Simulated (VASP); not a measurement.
# Sb2PdPt with optB88-vdW: from relaxation to properties

Wanted: the relaxed cell of Sb2PdPt and its properties. The steps: rough relaxation of the start cell, full relaxation (optB88-vdW), single point with fields (optB88-vdW), band structure (optB88-vdW), total and projected DOS (optB88-vdW), zone-centre phonons (optB88-vdW), volume scan with optB88-vdW, fit for optB88-vdW and relaxing the atoms (optB88-vdW), changed input. The cell is invented: it takes the structure of a Materials Project entry for Bi2PdPt (space group 164 there), with some of its atoms replaced by other elements, volume scaled by an estimate. It may not be a known or stable phase. The atoms of the start are displaced at random from the sites of a P-3m1 cell.

Main program and level: VASP 6.6.1; optB88-vdW; plane waves and PAW (Pt, Sb, Pd); invented cell.

Report form: the programs' logs are mostly left out.

## (1) The structure

Before any relaxation, the start is as follows. It takes space group P1 (No. 1, triclinic). The conventional cell has a = 4.046 Å, b = 4.046 Å, c = 5.258 Å, α = 90.00°, β = 90.00°, γ = 120.00°. Nearest to Pt lie 2 Pd at 2.60 to 2.66 Å and 6 Sb at 2.65 to 2.69 Å. Sb has 3 Pt at 2.65 to 2.69 Å and 3 Pd at 2.67 to 2.73 Å nearest. Nearest to Sb lie 3 Pt at 2.66 to 2.68 Å and 3 Pd at 2.66 to 2.71 Å. Pd has 2 Pt at 2.60 to 2.66 Å and 6 Sb at 2.66 to 2.73 Å nearest. It derives from Bi2PdPt. it takes the structure of a Materials Project entry for Bi2PdPt (space group 164 there), with some of its atoms replaced by other elements, volume scaled by an estimate. Farther neighbours are not listed.

Coordinates:

```
Pt Sb Pd
1.0
     4.04565    0.00000    0.00000
    -2.02283    3.50364    0.00000
     0.00000    0.00000    5.25769
Pt Sb Pd
1 2 1
Direct
  0.98897 0.99769 0.99710
  0.33203 0.66884 0.24555
  0.66063 0.33310 0.75337
  0.99741 0.99301 0.50212
```

## (2) Rough relaxation of the start cell

The start is only an estimate, so a cheap relaxation brings it near a minimum before any careful run. optB88-vdW pairs nonlocal correlation with a B88-type exchange refitted to the binding of molecular dimers. LUSE_VDW switches on a nonlocal correlation term for dispersion.

INCAR reads:

```
SYSTEM = Sb2PdPt
PREC = Normal
ENCUT = 400
EDIFF = 1E-05
NELM = 60
ISMEAR = -1
SIGMA = 0.05
LREAL = .FALSE.
ALGO = Fast
GGA = BO
AGGAC = 0
LUSE_VDW = .TRUE.
PARAM1 = 0.1833333333
PARAM2 = 0.22
LASPH = .TRUE.
NBANDS = 21
LORBIT = 11
LWAVE = .FALSE.
LCHARG = .FALSE.
KPAR = 2
IBRION = 2
NSW = 40
ISIF = 3
EDIFFG = -0.04
```

POSCAR reads:

```
Sb2PdPt
1.0
    4.0456520000      0.0000000000      0.0000000000
   -2.0228260000      3.5036380000      0.0000000000
    0.0000000000      0.0000000000      5.2576890000
Pt Sb Pd
1 2 1
Direct
   -0.0110310000     -0.0023080000     -0.0029010000
    0.3320250000      0.6688420000      0.2455540000
    0.6606320000      0.3331010000      0.7533680000
   -0.0025890000     -0.0069920000      0.5021230000
```

KPOINTS reads:

```
Automatic mesh
0
Gamma
5 5 3
0 0 0
```

Potentials, in the order of the species: Pt, Sb and Pd (PBE family, release 64).

On the command line:

```console
> mpirun -np 2 vasp_std
```

Wall time 91 s (2 MPI ranks of Intel Xeon 6975P-C (Granite Rapids), shared host); peak memory 0.57 GiB.

The k-mesh is coarse for a metal. This relaxation is a rough one on cheap settings, only to bring the start near its minimum. The PAW data sets were made with PBE, which is usual practice but a small mismatch for other functionals. After so large a change of volume the plane waves of the start cell no longer fit, so the final stress carries a basis-set error.

The steps of the relaxation:

| step | energy less that of the first step (eV) | largest force (eV/Å) | pressure (GPa) | volume (Å³) |
| --- | --- | --- | --- | --- |
| 1 | 0.0000 | 0.5522 | 23.15 | 74.53 |
| 2 | 0.6185 | 0.3615 | -14.68 | 107.47 |
| 3 | -0.6902 | 0.1578 | -1.08 | 86.16 |
| 4 | -0.6927 | 0.1508 | -0.28 | 85.57 |
| 5 | -0.6928 | 0.1480 | -0.01 | 85.34 |
| 6 | -0.6954 | 0.0885 | 0.05 | 85.30 |
| 7 | -0.6963 | 0.0545 | 0.09 | 85.28 |
| 8 | -0.6962 | 0.1077 | 0.22 | 85.23 |
| 9 | -0.6966 | 0.0673 | 0.16 | 85.26 |
| 10 | -0.6966 | 0.0808 | 0.13 | 85.25 |
| 11 | -0.6966 | 0.0708 | 0.09 | 85.25 |
| 12 | -0.6972 | 0.0339 | -0.06 | 85.40 |

```
     cell as run  before   after   change
           a (Å)   4.046   4.212   +4.1 %
           b (Å)   4.046   4.208   +4.0 %
           c (Å)   5.258   5.562   +5.8 %
           β (°)   90.00   90.02   +0.0 %
           γ (°)  120.00  119.97   -0.0 %
volume (Å³/atom)   18.63   21.35  +14.6 %
```

The atoms that moved most (Å, as changes of fractional coordinates times the final cell):

```csv
atom,dx,dy,dz,length
Pd4,-0.009,0.013,-0.015,0.022
Pt1,0.013,0.008,0.015,0.021
Sb2,-0.008,-0.014,-0.008,0.018
Sb3,0.003,-0.007,0.009,0.012
```

Final coordinates:

```xyz
4
Lattice="4.2125 0.0024 -0.0009 -2.1041 3.6441 0.0001 -0.0012 -0.0005 5.5616" Properties=species:S:1:pos:R:3 pbc="T T T"
Pt   -0.0284   -0.0007   -0.0015
Sb   -0.0167    2.4243    1.3569
Sb    2.0842    1.2081    4.1984
Pd   -0.0054   -0.0129    2.7774
```

This step gave:

```
electrons                       : 30
bands                           : 21
irreducible k-points            : 38
symmetry operations             : 1
free energy (TOTEN)             : -11.59 eV
energy at zero smearing         : -11.58 eV
Fermi energy                    : 8.875 eV
pressure                        : -0.06119 GPa
metallic                        : yes
SCF cycles over all ionic steps : 80
```

It ends with a largest force of 0.034 eV/Å and a pressure of -0.06 GPa.

## (3) Full relaxation (optB88-vdW)

Properties are meant for the cell that this level of theory prefers, so cell and atoms are relaxed first (ISIF = 3) until forces and stress are small; EDIFFG sets the threshold.

INCAR reads:

```
SYSTEM = Sb2PdPt
PREC = Accurate
ENCUT = 400
EDIFF = 1E-06
NELM = 100
ISMEAR = -1
SIGMA = 0.05
LREAL = .FALSE.
ALGO = Normal
GGA = BO
AGGAC = 0
LUSE_VDW = .TRUE.
PARAM1 = 0.1833333333
PARAM2 = 0.22
LASPH = .TRUE.
NBANDS = 21
LORBIT = 11
LWAVE = .FALSE.
LCHARG = .FALSE.
KPAR = 2
IBRION = 2
NSW = 60
ISIF = 3
EDIFFG = -0.01
```

POSCAR reads:

```
Sb2PdPt
1.0
    3.6455762300     -2.1060475700      0.0000000000
    3.6455762300      2.1060475700      0.0000000000
   -0.0015116400      0.0000000000      5.5615610200
Pt Sb Pd
1 2 1
Direct
    0.9998230400      0.9998230400      0.0002749690
    0.6648792400      0.6648792400      0.7559735870
    0.3318830450      0.3318830450      0.2449955980
    0.9961941780      0.9961941780      0.5006118450
```

KPOINTS reads:

```
Automatic mesh
0
Gamma
6 6 4
0 0 0
```

The cell reached was symmetrised within 0.01 Å before this step, which raises the operations from 1 to 2, which the run then keeps.

On the command line:

```console
> mpirun -np 2 vasp_std
```

The job ended after 3.8 min (2 MPI ranks; peak memory 0.79 GiB; 7.5 min of CPU time).

The run keeps the 2 symmetry operations of its start, so it cannot find a distortion of lower symmetry.

The steps of the relaxation:

| step | energy less that of the first step (eV) | largest force (eV/Å) | pressure (GPa) | volume (Å³) |
| --- | --- | --- | --- | --- |
| 1 | 0.0000 | 0.0524 | 0.35 | 85.40 |
| 2 | -0.0131 | 0.0269 | -0.58 | 85.97 |
| 3 | -0.0144 | 0.0259 | -1.06 | 86.27 |
| 4 | -0.0157 | 0.0261 | 0.96 | 84.70 |
| 5 | -0.0181 | 0.0262 | 0.04 | 85.39 |
| 6 | -0.0181 | 0.0264 | 0.01 | 85.41 |
| 7 | -0.0182 | 0.0229 | -0.01 | 85.42 |
| 8 | -0.0183 | 0.0223 | -0.05 | 85.43 |
| 9 | -0.0183 | 0.0186 | 0.02 | 85.39 |
| 10 | -0.0183 | 0.0147 | 0.07 | 85.35 |
| 11 | -0.0184 | 0.0077 | 0.06 | 85.36 |

```csv
cell as run,before,after,change
a (Å),4.210,4.157,-1.3 %
b (Å),4.210,4.157,-1.3 %
c (Å),5.562,5.704,+2.6 %
α (°),90.01,90.00,-0.0 %
β (°),90.01,90.00,-0.0 %
γ (°),60.03,60.00,-0.0 %
volume (Å³/atom),21.35,21.34,-0.0 %
```

The atoms that moved most (Å, as changes of fractional coordinates times the final cell):

```
atom      dx     dy      dz  length
 Pd4   0.012  0.000   0.000   0.012
 Pt1  -0.010  0.000   0.001   0.010
 Sb3  -0.002  0.000   0.006   0.006
 Sb2   0.000  0.000  -0.006   0.006
```

The relaxed structure:

```cif
data_structure
_symmetry_space_group_name_H-M 'P 1'
_symmetry_Int_Tables_number 1
_cell_length_a 4.1570
_cell_length_b 4.1570
_cell_length_c 5.7041
_cell_angle_alpha 89.999
_cell_angle_beta 89.999
_cell_angle_gamma 60.000
_cell_volume 85.36
loop_
_atom_site_label
_atom_site_type_symbol
_atom_site_fract_x
_atom_site_fract_y
_atom_site_fract_z
_atom_site_occupancy
Pt1 Pt 0.99850 0.99850 0.00040 1
Sb2 Sb 0.66490 0.66490 0.75492 1
Sb3 Sb 0.33155 0.33155 0.24600 1
Pd4 Pd 0.99783 0.99783 0.50053 1
```

This step gave:

```
irreducible k-points            : 47
symmetry operations             : 2
free energy (TOTEN)             : -11.64 eV
energy at zero smearing         : -11.64 eV
Fermi energy                    : 8.938 eV
pressure                        : 0.06256 GPa
SCF cycles over all ionic steps : 71
```

It ends with a largest force of 0.008 eV/Å and a pressure of 0.06 GPa.

## (4) Single point with fields (optB88-vdW)

A single point on the relaxed cell gives a clean self-consistent state, with density, ELF and potential written out.

Changes to INCAR since step 3:

```diff
@@ -18,7 +18,5 @@
 LWAVE = .FALSE.
-LCHARG = .FALSE.
-KPAR = 2
-IBRION = 2
-NSW = 60
-ISIF = 3
-EDIFFG = -0.01
+LCHARG = .TRUE.
+ISIF = 2
+LELF = .TRUE.
+LVHAR = .TRUE.
```

POSCAR reads:

```
Sb2PdPt
1.0
    4.1569666400      0.0000000000      0.0000000000
   -2.0784833200      3.6000387100      0.0000000000
    0.0000000000      0.0000000000      5.7040739400
Pt Sb Pd
1 2 1
Direct
    0.0000000000      0.0000000000      0.0000000000
    0.3333333330      0.6666666670      0.7545235140
    0.6666666670      0.3333333330      0.2454764860
    0.0000000000      0.0000000000      0.5000000000
```

KPOINTS is that of step 3.

The cell reached was symmetrised within 0.01 Å before this step, which raises the operations from 2 to 12, which the run then keeps.

On the command line:

```console
> mpirun -np 2 vasp_std
```

Wall time 21 s (2 MPI ranks); peak memory 0.58 GiB.

Numbers from this step:

- SCF cycles: 14
- bands: 22
- irreducible k-points: 24
- symmetry operations: 12
- pressure: 0.06759 GPa

Valence electrons inside each PAW sphere by angular momentum. Sphere charges, by row:

```csv
atom,s (e),p (e),d (e),tot (e)
Pt1,0.669,0.516,8.177,9.362
Sb2,1.172,1.148,0.061,2.381
Sb3,1.172,1.148,0.061,2.381
Pd4,0.437,0.446,8.627,9.51
```

Electrostatic potential energy in the ac plane at fractional y = 0.000, with atoms of Pt and Pd within 0.2 Å of it. With pseudopotentials it is smooth inside the atoms' cores, unlike the true potential.

Ten even steps from '0' (-66 eV) to '9' (2 eV), each cell a mean:
```
00379999999620
12589999999742
56899999999976
89999999999999
99999999999999
89999999999999
56899999999975
12589999999742
00379999999620
00379999999610
01489999999731
34799999999864
78999999999998
99999999999999
99999999999999
67999999999987
34689999999853
01479999999620
00369999998510
```
Columns run along a (4.2 Å; values clipped at the 3rd and 97th percentile), rows up along c (5.7 Å). Atoms in or near the plane, at fractional coordinates: Pt at (0.00, 0.00), Pd at (0.00, 0.50).

Valence density in the ac plane at fractional y = 0.000, with atoms of Pt and Pd within 0.2 Å of it. It is the smooth field of the valence electrons, not physical close to the nuclei.

Ten even steps from '0' (0.1 e/Å³) to '9' (5.7 e/Å³), each cell a mean:
```
54210000000134
33100000000123
11000000000011
00000000000000
00000000000000
00000000000000
21000000000011
54100000000024
96310000000147
97310000000148
65200000000135
22100000000012
00000000000000
00000000000000
00000000000000
11000000000001
22100000000012
44210000000134
64210000000135
```
Columns run along a (4.2 Å), rows up along c (5.7 Å). Atoms in or near the plane, at fractional coordinates: Pt at (0.00, 0.00), Pd at (0.00, 0.50).

ELF in the ac plane at fractional y = 0.000, with atoms of Pt and Pd within 0.2 Å of it. It is the smooth field of the valence electrons, not physical close to the nuclei.

Values, 19 rows by 14 columns, each cell a mean:
```
0.00 0.02 0.21 0.36 0.33 0.29 0.24 0.23 0.26 0.30 0.35 0.34 0.11 0.02
0.08 0.13 0.30 0.36 0.34 0.35 0.34 0.34 0.34 0.35 0.35 0.35 0.23 0.11
0.31 0.32 0.33 0.33 0.38 0.44 0.48 0.49 0.47 0.42 0.36 0.33 0.33 0.32
0.32 0.31 0.29 0.32 0.41 0.50 0.56 0.57 0.54 0.48 0.37 0.31 0.29 0.31
0.24 0.24 0.25 0.29 0.41 0.52 0.59 0.61 0.57 0.50 0.36 0.28 0.24 0.24
0.23 0.22 0.21 0.26 0.37 0.48 0.57 0.59 0.55 0.46 0.32 0.24 0.21 0.23
0.22 0.24 0.25 0.24 0.30 0.39 0.48 0.49 0.45 0.37 0.27 0.24 0.25 0.23
0.05 0.10 0.24 0.27 0.26 0.29 0.34 0.35 0.32 0.28 0.25 0.27 0.18 0.08
0.00 0.01 0.16 0.28 0.24 0.23 0.22 0.23 0.23 0.23 0.26 0.27 0.08 0.01
0.00 0.01 0.15 0.28 0.24 0.22 0.21 0.21 0.21 0.22 0.26 0.26 0.07 0.00
0.02 0.05 0.21 0.28 0.25 0.26 0.29 0.30 0.28 0.26 0.25 0.28 0.14 0.04
0.16 0.20 0.26 0.25 0.29 0.36 0.43 0.45 0.41 0.34 0.26 0.25 0.24 0.19
0.25 0.24 0.22 0.24 0.35 0.46 0.55 0.56 0.52 0.43 0.30 0.23 0.22 0.24
0.23 0.22 0.23 0.28 0.40 0.51 0.59 0.61 0.57 0.49 0.35 0.27 0.22 0.22
0.29 0.28 0.28 0.31 0.42 0.51 0.58 0.59 0.56 0.49 0.37 0.30 0.27 0.28
0.34 0.33 0.32 0.33 0.39 0.46 0.51 0.52 0.49 0.44 0.36 0.32 0.33 0.34
0.17 0.22 0.33 0.35 0.36 0.38 0.40 0.40 0.39 0.38 0.35 0.35 0.29 0.20
0.01 0.04 0.23 0.36 0.33 0.30 0.26 0.25 0.28 0.31 0.35 0.34 0.14 0.03
0.11 0.01 0.17 0.35 0.32 0.28 0.21 0.20 0.23 0.29 0.35 0.32 0.08 0.01
```
Columns run along a (4.2 Å), rows up along c (5.7 Å). Atoms in or near the plane, at fractional coordinates: Pt at (0.00, 0.00), Pd at (0.00, 0.50).

The pressure is 0.07 GPa and the largest force 0.001 eV/Å.

## (5) Band structure (optB88-vdW)

The mesh alone shows little of the dispersion and can miss band extrema, so KPOINTS_OPT adds a path through the symmetry points after the self-consistent cycle.

Changes to INCAR since step 4:

```diff
@@ -15,8 +15,6 @@
 LASPH = .TRUE.
-NBANDS = 21
+NBANDS = 29
 LORBIT = 11
 LWAVE = .FALSE.
-LCHARG = .TRUE.
-ISIF = 2
-LELF = .TRUE.
-LVHAR = .TRUE.
+LCHARG = .FALSE.
+KPAR = 2
```

POSCAR is that of step 4.

KPOINTS is that of step 4.

KPOINTS_OPT reads:

```
Line mode
16
Line-mode
Reciprocal
  0.00000000   0.00000000   0.00000000 GAMMA
  0.50000000   0.00000000   0.00000000 M

  0.50000000   0.00000000   0.00000000 M
  0.33333333   0.33333333   0.00000000 K

  0.33333333   0.33333333   0.00000000 K
  0.00000000   0.00000000   0.00000000 GAMMA

  0.00000000   0.00000000   0.00000000 GAMMA
  0.00000000   0.00000000   0.50000000 A

  0.00000000   0.00000000   0.50000000 A
  0.50000000   0.00000000   0.50000000 L

  0.50000000   0.00000000   0.50000000 L
  0.33333333   0.33333333   0.50000000 H

  0.33333333   0.33333333   0.50000000 H
  0.00000000   0.00000000   0.50000000 A

  0.50000000   0.00000000   0.50000000 L
  0.50000000   0.00000000   0.00000000 M

  0.33333333   0.33333333   0.00000000 K
  0.33333333   0.33333333   0.50000000 H
```

On the command line:

```console
> mpirun -np 2 vasp_std
```

Run time: 55 s. Hardware: 2 MPI ranks; peak memory 0.82 GiB.

Spin-orbit coupling is off here; with elements this heavy it splits and shifts levels by tenths of an eV or more.

This step gave:

- bands: 29
- pressure: 0.06289 GPa

Electronic bands along the path, in eV, zero at the Fermi level; # counts the bands kept:

```csv
point,#11,#12,#13,#14,#15,#16,#17,#18
Γ,-2.18,0.08,0.35,0.35,2.25,3.07,3.27,3.27
0.47 of the way,-2.18,-1.96,-0.66,-0.23,0.96,2.40,3.37,4.18
M,-2.35,-2.30,-2.23,-2.16,-0.76,1.51,3.94,4.37
0.53 of the way,-2.32,-2.23,-2.19,-1.64,0.02,1.02,1.85,3.11
K,-2.25,-2.25,-1.91,-0.42,-0.42,0.65,0.65,2.66
0.47 of the way,-2.28,-2.19,-1.36,-0.47,1.63,1.67,2.16,3.82
Γ,-2.18,0.08,0.35,0.35,2.25,3.07,3.27,3.27
0.47 of the way,-2.55,-0.57,0.91,0.96,0.96,3.08,3.08,3.72
A,-3.09,-1.06,-0.80,1.92,1.92,2.55,2.55,5.12
0.47 of the way,-3.02,-1.04,-0.56,0.54,0.93,1.13,1.61,4.10
L,-2.81,-2.77,-2.54,0.17,0.82,1.52,1.83,3.82
0.47 of the way,-2.75,-2.48,-2.46,-0.84,-0.62,2.91,3.10,4.21
H,-2.93,-2.06,-2.06,-1.60,-1.60,3.71,3.71,5.59
0.53 of the way,-2.98,-1.09,-0.44,-0.22,-0.19,1.69,1.87,4.85
A,-3.09,-1.06,-0.80,1.92,1.92,2.55,2.55,5.12
jump to L,-2.81,-2.77,-2.54,0.17,0.82,1.52,1.83,3.82
0.47 of the way,-2.68,-2.43,-2.38,-0.95,0.22,2.22,2.31,3.06
M,-2.35,-2.30,-2.23,-2.16,-0.76,1.51,3.94,4.37
jump to K,-2.25,-2.25,-1.91,-0.42,-0.42,0.65,0.65,2.66
0.47 of the way,-2.35,-2.22,-2.22,-1.11,-1.11,1.96,1.96,3.80
H,-2.93,-2.06,-2.06,-1.60,-1.60,3.71,3.71,5.59
```

Of the projections kept (Pt, Sb, Pd), the largest for each band there; the rest of the weight can lie on other orbitals:

| point | #11 | #12 | #13 | #14 | #15 | #16 | #17 | #18 |
| --- | --- | --- | --- | --- | --- | --- | --- | --- |
| Γ | Pd 0.56 | Pd 0.50 | Sb 0.72 | Sb 0.72 | Sb 0.95 | Sb 0.53 | Sb 0.48 | Sb 0.48 |
| M | Pd 0.59 | Sb 0.66 | Pd 0.66 | Pd 0.56 | Pd 0.39 | Pt 0.43 | Sb 0.60 | Pt 0.51 |
| K | Pd 0.58 | Pd 0.60 | Sb 0.52 | Pd 0.36 | Pd 0.36 | Sb 0.38 | Sb 0.38 | Pt 0.47 |
| Γ | Pd 0.56 | Pd 0.50 | Sb 0.72 | Sb 0.72 | Sb 0.95 | Sb 0.53 | Sb 0.48 | Sb 0.48 |
| A | Pd 0.99 | Sb 0.52 | Sb 0.56 | Sb 0.53 | Sb 0.53 | Sb 0.52 | Sb 0.52 | Sb 0.41 |
| L | Pd 1.00 | Pt 0.94 | Pd 0.96 | Pd 0.43 | Pt 0.41 | Pd 0.47 | Pt 0.53 | Sb 0.56 |

There is no gap at this level.

## (6) Total and projected DOS (optB88-vdW)

A density of states needs more k-points than a total energy; ISMEAR = -5 takes tetrahedra, and LORBIT projects the states on the PAW spheres. The mesh is finer than in the run before.

Changes to INCAR since step 5:

```diff
@@ -5,3 +5,3 @@
 NELM = 100
-ISMEAR = -1
+ISMEAR = -5
 SIGMA = 0.05
@@ -20 +20,2 @@
 KPAR = 2
+NEDOS = 2001
```

POSCAR is that of step 5.

KPOINTS reads:

```
Automatic mesh
0
Gamma
9 9 6
0 0 0
```

On the command line:

```console
> mpirun -np 2 vasp_std
```

Elapsed: 46 s, on 2 MPI ranks; peak memory 0.88 GiB; 87 s of CPU time.

On this mesh force components of up to 0.13 eV/Å appear, so the relaxed positions are not converged with the sampling. With tetrahedra the forces and stress of a metal are not exact derivatives of the energy.

Numbers from this step:

| Property | Result |
| --- | --- |
| irreducible k-points | 62 |
| free energy (TOTEN) | -11.61 eV |
| Fermi energy | 8.920 eV |
| pressure | 0.2070 GPa |
| DOS at the Fermi level | 2.144 states/eV/cell |

The density of states has structure finer than the step of the table below, so its rows give means over 1 eV, whole bins alone (the curve runs from -12.0 to 5.41 eV). Peaks (eV: height): total -3.9: 7.30, -3.5: 7.83, -2.9: 12.1, -2.3: 8.94; Pd d -4.5: 1.89, -3.5: 3.18, -2.9: 4.52, -2.3: 4.48; Pt d -4.5: 2.40, -3.9: 2.95, -2.9: 5.20, -2.3: 3.06; Sb p -5.1: 0.909, -4.5: 0.633, -3.9: 0.651, 2.8: 0.735; Pt p -9.8: 0.126, -5.2: 0.116, -3.6: 0.188, -2.9: 0.134.

States under -12.0 eV and over 5.4 eV are left out. Table of density of states by energy, zero at the Fermi level; means over each step; 7 of 10 lines; values in states/eV/cell:

```csv
energy (eV),total,Pd d,Pt d,Sb p,Pt p,Pd p,Sb s
-11,0.796,0.00542,0.00562,0.00708,0.0109,0.00997,0.362
-10,2.68,0.0802,0.125,0.0115,0.0522,0.0430,1.41
-9,0.374,0.0138,0.0206,0.00136,0.00769,0.00676,0.207
-8,0,0,0,0,0,0,0
-7,0.00227,2.6e-4,2.6e-4,3.2e-4,4.9e-6,8.4e-6,4.7e-5
-6,1.53,0.170,0.193,0.243,0.00985,0.0300,0.0334
-5,4.60,0.907,1.51,0.603,0.0645,0.0490,0.0323
-4,5.59,1.84,1.88,0.480,0.0860,0.0761,0.0316
-3,7.26,3.15,2.53,0.281,0.0952,0.0789,0.0310
-2,3.81,1.68,1.21,0.187,0.0632,0.0525,0.0539
-1,2.24,0.587,0.505,0.314,0.0868,0.0690,0.0793
0,2.13,0.438,0.407,0.388,0.0958,0.0626,0.121
1,1.50,0.196,0.235,0.353,0.0623,0.0591,0.0805
2,2.04,0.215,0.298,0.546,0.0588,0.0719,0.0788
3,1.57,0.144,0.208,0.481,0.0268,0.0350,0.0339
4,1.42,0.0803,0.0819,0.219,0.0473,0.0380,0.0396
```

Force by atom:

```csv
atom,x (eV/Å),y (eV/Å),z (eV/Å),size
Pt1,0.000,0.000,0.000,0.000
Sb2,0.000,0.000,0.126,0.126
Sb3,0.000,0.000,-0.126,0.126
Pd4,0.000,0.000,0.000,0.000
```

The finer mesh and the other smearing move the Fermi level by -0.02 eV from the 6×6×4 run, a small shift, which tests the Fermi level alone. Of the states within 0.3 eV of the Fermi level, the largest shares in the PAW spheres are Pd d 21 %, Pt d 19 % and Sb p 18 %. The rest lies in smaller channels or between the spheres.

(Continued in part 2 of 2.)

[Lines on the potential files, build, host, timing and source positions are cut from VASP's logs without a mark.]

[Logs are printed without paths, hosts, clocks, repeated set-up lines and the standing remarks that a program may print on its own settings, such as how far it seeks lower states.]

[Hosts, paths, dates, database ids (printed as entryN), source tags and the programs' standing remarks are cut or masked in the printed files.]

[A measured line is paired with the nearest computed mode of its activity, which favours agreement.]

[In band tables of VASP the shares of atoms and orbitals are scaled to a sum of 1 inside the atoms' spheres.]
